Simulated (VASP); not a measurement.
# LaBRh3 in VASP: further runs

Aim: see how the results for LaBRh3 move with the level of theory and the settings. Levels: PBEsol, LDA. Tasks: single point.

Program: VASP 6.6.1. These are calculated values, not measurements. Logs are shortened: lines on timing, memory, paths and dates and some standing lists are left out, and cuts for length are marked.

### 1 The cell of the first run

The typed cell holds 5 atoms: a = 4.242 Å, b = 4.242 Å, c = 4.242 Å, α = 90.00°, β = 90.00°, γ = 90.00°.

### 2 Single point, PBEsol (atoms moved at random)

INCAR reads:

```
ALGO = Fast ; EDIFF = 1E-6
ENCUT = 520 ; GGA = PS
ISIF = 2 ; ISMEAR = -1
LASPH = True ; LCHARG = True
LELF = True ; LREAL = False
LVHAR = True ; LWAVE = False
NBANDS = 38 ; NELM = 100
PREC = Accurate ; SIGMA = 0.05
```

KPOINTS reads:

```
k-points
0
Gamma
  6 6 6
```

POSCAR reads:

```
LaBRh3
1.0
    4.2420000000      0.0000000000      0.0000000000
    0.0000000000      4.2420000000      0.0000000000
    0.0000000000      0.0000000000      4.2420000000
La Rh B
1 3 1
Direct
    0.0007570000     -0.0030880000     -0.0035070000
    0.4838130000      0.5011430000     -0.0064690000
    0.5025010000     -0.0024700000      0.4992240000
    0.0019410000      0.4972550000      0.5097490000
    0.4958760000      0.4998280000      0.5033520000
```

Potentials or basis: VASP PAW PBE potentials, release 64 (La, Rh_pv, B).

Started as:

```sh
cat potpaw_PBE.64/La/POTCAR potpaw_PBE.64/Rh_pv/POTCAR potpaw_PBE.64/B/POTCAR > POTCAR
mpirun -np 1 vasp_std > vasp.out
```

OUTCAR:

```text
EDIFF = 1E-6
   ENCUT = 520
   GGA = PS
   ISIF = 2
   ISMEAR = -1
   LASPH = True
   LREAL = False
   NELM = 100
   PREC = Accurate

 ion  position               nearest neighbor table
   1  0.001  0.997  0.996-   2 2.94   4 2.96   4 2.96   2 2.96   3 2.99   3 3.00   3 3.00   3 3.01
                             2 3.04   4 3.04   4 3.04   2 3.06
   2  0.484  0.501  0.994-   5 2.08   5 2.16   4 2.90   1 2.94   1 2.96   3 2.97   3 2.99   4 3.00
                             3 3.01   4 3.01   3 3.03   1 3.04   1 3.06   4 3.10
   3  0.503  0.998  0.499-   5 2.11   5 2.13   2 2.97   1 2.99   2 2.99   1 3.00   4 3.00   4 3.00
                             4 3.00   4 3.00   1 3.00   2 3.01   1 3.01   2 3.03
   4  0.002  0.497  0.510-   5 2.10   5 2.15   2 2.90   1 2.96   1 2.96   2 3.00   3 3.00   3 3.00
                             3 3.00   3 3.00   2 3.01   1 3.04   1 3.04   2 3.10
   5  0.496  0.500  0.503-   2 2.08   4 2.10   3 2.11   3 2.13   4 2.15   2 2.16

  LATTYP: Found a simple cubic cell.
 ALAT       =     4.2420000000

  Lattice vectors:

 A1 = (   4.2420000000,   0.0000000000,   0.0000000000)
 A2 = (   0.0000000000,   4.2420000000,   0.0000000000)
 A3 = (   0.0000000000,   0.0000000000,   4.2420000000)

Analysis of symmetry for initial positions (statically):
=====================================================================
 Subroutine PRICEL returns:
 Original cell was already a primitive cell.

 Routine SETGRP: Setting up the symmetry group for a
 simple cubic supercell.

 Subroutine GETGRP returns: Found  1 space group operations
 (whereof  1 operations were pure point group operations)
 out of a pool of 48 trial point group operations.

The static configuration has the point symmetry C_1 .

Analysis of symmetry for dynamics (positions and initial velocities):
=====================================================================
 Subroutine PRICEL returns:
 Original cell was already a primitive cell.

 Routine SETGRP: Setting up the symmetry group for a
 simple cubic supercell.

 Subroutine GETGRP returns: Found  1 space group operations
 (whereof  1 operations were pure point group operations)
 out of a pool of 48 trial point group operations.

The dynamic configuration has the point symmetry C_1 .

 Subroutine INISYM returns: Found  1 space group operations
 (whereof  1 operations are pure point group operations),
 and found     1 'primitive' translations

----------------------------------------------------------------------------------------

                                     Primitive cell

  volume of cell :      76.3329

  direct lattice vectors                    reciprocal lattice vectors
     4.242000000  0.000000000  0.000000000     0.235737860  0.000000000  0.000000000
     0.000000000  4.242000000  0.000000000     0.000000000  0.235737860  0.000000000
     0.000000000  0.000000000  4.242000000     0.000000000  0.000000000  0.235737860

  length of vectors
     4.242000000  4.242000000  4.242000000     0.235737860  0.235737860  0.235737860

  position of ions in fractional coordinates (direct lattice)
     0.000757000  0.996912000  0.996493000
     0.483813000  0.501143000  0.993531000
     0.502501000  0.997530000  0.499224000
     0.001941000  0.497255000  0.509749000
     0.495876000  0.499828000  0.503352000

  ion indices of the primitive-cell ions
   primitive index   ion index
                 1           1
                 2           2
                 3           3
                 4           4
                 5           5

----------------------------------------------------------------------------------------

 KPOINTS: k-points

Automatic generation of k-mesh.
 Grid dimensions read from file:
 generate k-points for:    6    6    6

 Generating k-lattice:

  Cartesian coordinates                     Fractional coordinates (reciprocal lattice)
     0.039289643  0.000000000  0.000000000     0.166666667  0.000000000  0.000000000
     0.000000000  0.039289643  0.000000000     0.000000000  0.166666667  0.000000000
     0.000000000  0.000000000  0.039289643     0.000000000  0.000000000  0.166666667

  Length of vectors
     0.039289643  0.039289643  0.039289643

  Shift w.r.t. Gamma in fractional coordinates (k-lattice)
     0.000000000  0.000000000  0.000000000

 Subroutine IBZKPT returns following result:
 ===========================================

 Found    112 irreducible k-points:

 Following reciprocal coordinates:
            Coordinates               Weight
  0.000000  0.000000  0.000000      1.000000
  0.166667  0.000000  0.000000      2.000000
  0.000000  0.166667  0.000000      2.000000
  0.000000  0.000000  0.166667      2.000000
  0.333333  0.000000  0.000000      2.000000
  0.000000  0.333333  0.000000      2.000000
[... 16 lines left out ...]
  0.000000 -0.333333  0.166667      2.000000
 -0.166667  0.000000  0.333333      2.000000
 [... further k-points ...]
   k-points           NKPTS =    112   k-points in BZ     NKDIM =    112   number of bands    NBANDS=     38
   number of dos      NEDOS =    301   number of ions     NIONS =      5
   total plane-waves  NPLWV =  32768
   dimension x,y,z NGX =    32 NGY =   32 NGZ =   32
   dimension x,y,z NGXF=    64 NGYF=   64 NGZF=   64
   ions per type =               1   3   1
   NGX,Y,Z   is equivalent  to a cutoff of  12.54, 12.54, 12.54 a.u.
   NGXF,Y,Z  is equivalent  to a cutoff of  25.08, 25.08, 25.08 a.u.
 SYSTEM =  unknown system
   PREC   = accura    normal or accurate (medium, high low for compatibility)
   ISTART =      0    job   : 0-new  1-cont  2-samecut
   ICHARG =      2    charge: 1-file 2-atom 10-const
   ISPIN  =      1    spin polarized calculation?
   LNONCOLLINEAR =      F non collinear calculations
   LSORBIT =      F    spin-orbit coupling
   LASPH  =      T    aspherical Exc in radial PAW
   ENCUT  =  520.0 eV  38.22 Ry    6.18 a.u.   7.89  7.89  7.89*2*pi/ulx,y,z
   NELM   =    100;   NELMIN=  2; NELMDL= -5     # of ELM steps
   EDIFF  = 0.1E-05   stopping-criterion for ELM
   LREAL  =      F    real-space projection
   EDIFFG = 0.1E-04   stopping-criterion for IOM
   NSW    =      0    number of steps for IOM
   IBRION =     -1    ionic relax: 0-MD 1-quasi-New 2-CG
   NFREE  =      0    steps in history (QN), initial steepest desc. (CG)
   ISIF   =      2    stress and relaxation
   ISYM   =      2    0-nonsym 1-usesym 2-fastsym
   POTIM  = 0.5000    time-step for ionic-motion
   TEBEG  =    0.0;   TEEND  =   0.0 temperature during run
   PSTRESS=    0.0 pullay stress
   NELECT =      59.0000    total number of electrons
   NUPDOWN=      -1.0000    fix difference up-down
   EMIN   =  10.00;   EMAX   =-10.00  energy-range for DOS
   EFERMI =   0.00;   METHOD = LEGACY
   ISMEAR =    -1;   SIGMA  =   0.05  broadening in eV -4-tet -1-fermi 0-gaus
   EFERMI_NEDOS =   21; number of points for ismear=-14 and -15
   IALGO  =     68    algorithm
   IMIX   =      4    mixing-type and parameters
     AMIX     =   0.40;   BMIX     =  1.00
     AMIX_MAG =   1.60;   BMIX_MAG =  1.00
  volume/ion in A,a.u.               =      15.27       103.02
  Fermi-wavevector in a.u.,A,eV,Ry     =   1.502409  2.839141 30.711516  2.257233
  Thomas-Fermi vector in A             =   2.613653
   LORBIT       =      0    0 simple, 1 ext, 2 COOP (PROOUT), +10 PAW based schemes
   GGA     = PS    functional components
   LHFCALC =     F    Hartree Fock is set to
   AEXX    =    0.0000 exact exchange contribution
   IVDW    =     0    specifies the selected vdW correction
   LEPSILON=     F    determine dielectric tensor
   LRPA    =     F    only Hartree local field effects (RPA)
 non-spin polarized calculation
 RMM-DIIS sequential band-by-band and
  energy-cutoff  :      520.00
  volume of cell :       76.33
 maximum number of plane-waves:      2103
   NGX = 15   NGY = 15   NGZ = 15

 number of electron      58.9999987 magnetization

 Free energy of the ion-electron system (eV)
  ---------------------------------------------------
  ext. energy  EPLUGINS =         0.00000000
  ---------------------------------------------------
  free energy    TOTEN  =       -40.17220971 eV

  energy without entropy =      -40.14011299  energy(sigma->0) =      -40.15616135

 E-fermi :  10.2112     XC(G=0): -12.7802

 val. band max:       10.2095849551   @ k =   0.3333   0.5000   0.3333
 cond. band min:      10.2155860260   @ k =   0.5000  -0.3333   0.3333
 fundamental gap:      0.0060010709
 Fermi energy:        10.2111932161

 k-point     1 :       0.0000    0.0000    0.0000
  band No.  band energies     occupation
      1     -35.9648      2.00000
      2     -35.9587      2.00000
      3     -35.9573      2.00000
      4     -35.5199      2.00000
      5     -35.5188      2.00000
      6     -35.5158      2.00000
[... 30 lines left out ...]
     37      14.1477      0.00000
     38      14.1538      0.00000

 k-point     2 :       0.1667    0.0000    0.0000
  band No.  band energies     occupation
      1     -35.9659      2.00000
      2     -35.9565      2.00000
      3     -35.9497      2.00000
      4     -35.5255      2.00000
      5     -35.5205      2.00000
      6     -35.5175      2.00000
[... 30 lines left out ...]
     37      14.1622      0.00000
     38      14.1661      0.00000

 k-point     3 :       0.0000    0.1667    0.0000
  band No.  band energies     occupation
      1     -35.9631      2.00000
      2     -35.9562      2.00000
      3     -35.9529      2.00000
      4     -35.5256      2.00000
      5     -35.5190      2.00000
      6     -35.5165      2.00000
[... 30 lines left out ...]
     37      14.1618      0.00000
[... 781 lines left out ...]
 k-point    23 :       0.0000   -0.3333    0.1667
  band No.  band energies     occupation
      1     -35.9842      2.00000
      2     -35.9509      2.00000
      3     -35.9142      2.00000
      4     -35.5559      2.00000
      5     -35.5239      2.00000
      6     -35.5220      2.00000
[... 30 lines left out ...]
     37      14.1795      0.00000
     38      14.2092      0.00000

 k-point    24 :      -0.1667    0.0000    0.3333
  band No.  band energies     occupation
      1     -35.9867      2.00000
      2     -35.9501      2.00000
      3     -35.9121      2.00000
      4     -35.5579      2.00000
      5     -35.5244      2.00000
      6     -35.5195      2.00000
[... 30 lines left out ...]
     37      14.1473      0.00000
     38      14.1918      0.00000

 [... further k-points ...]

------------------------ aborting loop because EDIFF is reached ----------------------------------------

  FORCE on cell =-STRESS in cart. coord.  units (eV):
  Direction    XX          YY          ZZ          XY          YZ          ZX
  --------------------------------------------------------------------------------------
  -------------------------------------------------------------------------------------
  Total       -0.9014412     -1.0107489     -0.8941054     -0.0066637     -0.0031254      0.0741652
  in kB      -18.9206483    -21.2149437    -18.7666741     -0.1398670     -0.0656002      1.5566776
  external PRESSURE =     -19.6340887 kB  Pullay stress =       0.0000000 kB

 VOLUME and BASIS-vectors are now :
 -----------------------------------------------------------------------------
  energy-cutoff  :      520.00
  volume of cell :       76.33
      direct lattice vectors                 reciprocal lattice vectors
     4.242000000  0.000000000  0.000000000     0.235737860  0.000000000  0.000000000
     0.000000000  4.242000000  0.000000000     0.000000000  0.235737860  0.000000000
     0.000000000  0.000000000  4.242000000     0.000000000  0.000000000  0.235737860

 POSITION                                       TOTAL-FORCE (eV/Angst)
 -----------------------------------------------------------------------------------
      0.00321      4.22890      4.22712        -0.219217      0.070023      0.229799
      2.05233      2.12585      4.21456         0.466800     -0.106439      0.538201
      2.13161      4.23152      2.11771        -0.132682      0.108280     -0.020849
      0.00823      2.10936      2.16236        -0.362926      0.015187     -0.361475
      2.10351      2.12027      2.13522         0.248025     -0.087052     -0.385676
 -----------------------------------------------------------------------------------
    total drift:                                0.000755     -0.000653     -0.000965

  FREE ENERGIE OF THE ION-ELECTRON SYSTEM (eV)
  ---------------------------------------------------
  free  energy   TOTEN  =       -40.1722097081 eV

  energy  without entropy=      -40.1401129854  energy(sigma->0) =      -40.15616135
```

Wall time 10 min (1 thread of Intel Xeon Platinum 8259CL at 2.50GHz (Skylake/Cascade Lake), shared host); peak memory 0.43 GiB.

Results:

- Free energy: -40.1722 eV
- Pressure: -2.0 GPa
- Largest force: 0.720 eV/Å
- Band gap on the k mesh: zero (an odd number of electrons rules out a gap without spin polarisation)

Forces on the atoms (eV/Å):
```
La  -0.219  0.070  0.230
Rh   0.467 -0.106  0.538
Rh  -0.133  0.108 -0.021
Rh  -0.363  0.015 -0.361
B    0.248 -0.087 -0.386
```

Levels at points of the mesh, in eV from the Fermi level:
| k point | band 27 | band 28 | band 29 | band 30 | band 31 | band 32 | band 33 | band 34 |
| --- | --- | --- | --- | --- | --- | --- | --- | --- |
| (0.00, 0.00, 0.00) | -0.51 | -0.47 | 0.23 | 0.25 | 0.26 | 0.33 | 3.53 | 3.53 |
| (0.50, 0.00, 0.00) | -1.08 | -0.94 | -0.74 | 0.25 | 1.76 | 1.77 | 3.51 | 3.80 |
| (0.00, 0.50, 0.00) | -1.06 | -0.95 | -0.74 | 0.23 | 1.76 | 1.76 | 3.52 | 3.82 |
| (0.00, 0.00, 0.50) | -1.07 | -0.94 | -0.73 | 0.26 | 1.74 | 1.76 | 3.33 | 3.82 |
| (0.50, 0.50, 0.00) | -1.36 | -1.08 | -1.03 | -0.40 | 1.68 | 1.69 | 3.30 | 3.88 |
| (0.00, 0.50, 0.50) | -1.35 | -1.10 | -1.06 | -0.38 | 1.68 | 1.68 | 3.33 | 3.84 |
| (0.50, 0.00, 0.50) | -1.35 | -1.08 | -1.06 | -0.41 | 1.66 | 1.69 | 3.35 | 3.87 |
| (0.50, 0.50, 0.50) | 0.07 | 0.09 | 0.09 | 2.07 | 2.07 | 2.09 | 2.82 | 2.82 |

Caveat: the cell differs from its parent crystal (atoms moved at random); the PAW data sets were made with another functional, which shifts forces and pressure a little; spin-orbit coupling is left out, which moves the levels of the heavy elements.

### 3 Single point, LDA

INCAR reads:

```
SYSTEM = LaBRh3
PREC = Accurate
ENCUT = 520
EDIFF = 1E-6
ISMEAR = -1
SIGMA = 0.05
LREAL = .FALSE.
LASPH = .TRUE.
NELM = 100
ALGO = Normal
ISIF = 2
LWAVE = .FALSE.
LCHARG = .FALSE.
NBANDS = 38
```

KPOINTS reads:

```
Automatic mesh
0
G
  6 6 6
  0 0 0
```

POSCAR reads:

```
LaBRh3
1.0
    4.2420000000      0.0000000000      0.0000000000
    0.0000000000      4.2420000000      0.0000000000
    0.0000000000      0.0000000000      4.2420000000
La Rh B
1 3 1
Direct
    0.0000000000      0.0000000000      0.0000000000
    0.5000000000      0.5000000000      0.0000000000
    0.5000000000      0.0000000000      0.5000000000
    0.0000000000      0.5000000000      0.5000000000
    0.5000000000      0.5000000000      0.5000000000
```

Potentials or basis: VASP PAW LDA potentials, release 64 (La, Rh_pv, B).

Started as:

```sh
cat potpaw_LDA.64/La/POTCAR potpaw_LDA.64/Rh_pv/POTCAR potpaw_LDA.64/B/POTCAR > POTCAR
mpirun -np 1 vasp_std > vasp.out
```

OUTCAR:

```text
SYSTEM = LaBRh3
   PREC = Accurate
   ENCUT = 520
   EDIFF = 1E-6
   ISMEAR = -1
   LREAL = .FALSE.
   LASPH = .TRUE.
   NELM = 100
   ISIF = 2

 ion  position               nearest neighbor table
   1  0.000  0.000  0.000-   2 3.00   3 3.00   4 3.00   3 3.00   4 3.00   2 3.00   4 3.00   4 3.00
                             2 3.00   3 3.00   3 3.00   2 3.00
   2  0.500  0.500  0.000-   5 2.12   5 2.12   4 3.00   1 3.00   3 3.00   4 3.00   3 3.00   1 3.00
                             3 3.00   3 3.00   1 3.00   4 3.00   4 3.00   1 3.00
[... 1022 lines left out ...]
  -------------------------------------------------------------------------------------
  Total       -2.9252034     -2.9252034     -2.9252034     -0.0000000     -0.0000000      0.0000000
  in kB      -61.3980624    -61.3980624    -61.3980624     -0.0000000     -0.0000000      0.0000000
  external PRESSURE =     -61.3980624 kB  Pullay stress =       0.0000000 kB

 VOLUME and BASIS-vectors are now :
 -----------------------------------------------------------------------------
  energy-cutoff  :      520.00
  volume of cell :       76.33
      direct lattice vectors                 reciprocal lattice vectors
     4.242000000  0.000000000  0.000000000     0.235737860  0.000000000  0.000000000
     0.000000000  4.242000000  0.000000000     0.000000000  0.235737860  0.000000000
     0.000000000  0.000000000  4.242000000     0.000000000  0.000000000  0.235737860

 POSITION                                       TOTAL-FORCE (eV/Angst)
 -----------------------------------------------------------------------------------
      0.00000      0.00000      0.00000         0.000000      0.000000      0.000000
      2.12100      2.12100      0.00000         0.000000      0.000000      0.000000
      2.12100      0.00000      2.12100         0.000000      0.000000      0.000000
      0.00000      2.12100      2.12100         0.000000      0.000000      0.000000
      2.12100      2.12100      2.12100         0.000000      0.000000      0.000000
 -----------------------------------------------------------------------------------
    total drift:                                0.000000     -0.000000     -0.000000

  FREE ENERGIE OF THE ION-ELECTRON SYSTEM (eV)
  ---------------------------------------------------
  free  energy   TOTEN  =       -42.4726237796 eV

  energy  without entropy=      -42.4408645205  energy(sigma->0) =      -42.45674415
```

Wall time 45 s (1 thread of Intel Xeon Platinum 8259CL at 2.50GHz (Skylake/Cascade Lake), shared host); peak memory 0.2 GiB.

What came out:

```yaml
Free_energy: -42.4726 eV
Pressure: -6.1 GPa
Band_gap_on_the_k_mesh: zero (an odd number of electrons rules out a gap without spin polarisation)
```

Caveat: the cell stands under tension; spin-orbit coupling is left out, which moves the levels of the heavy elements.
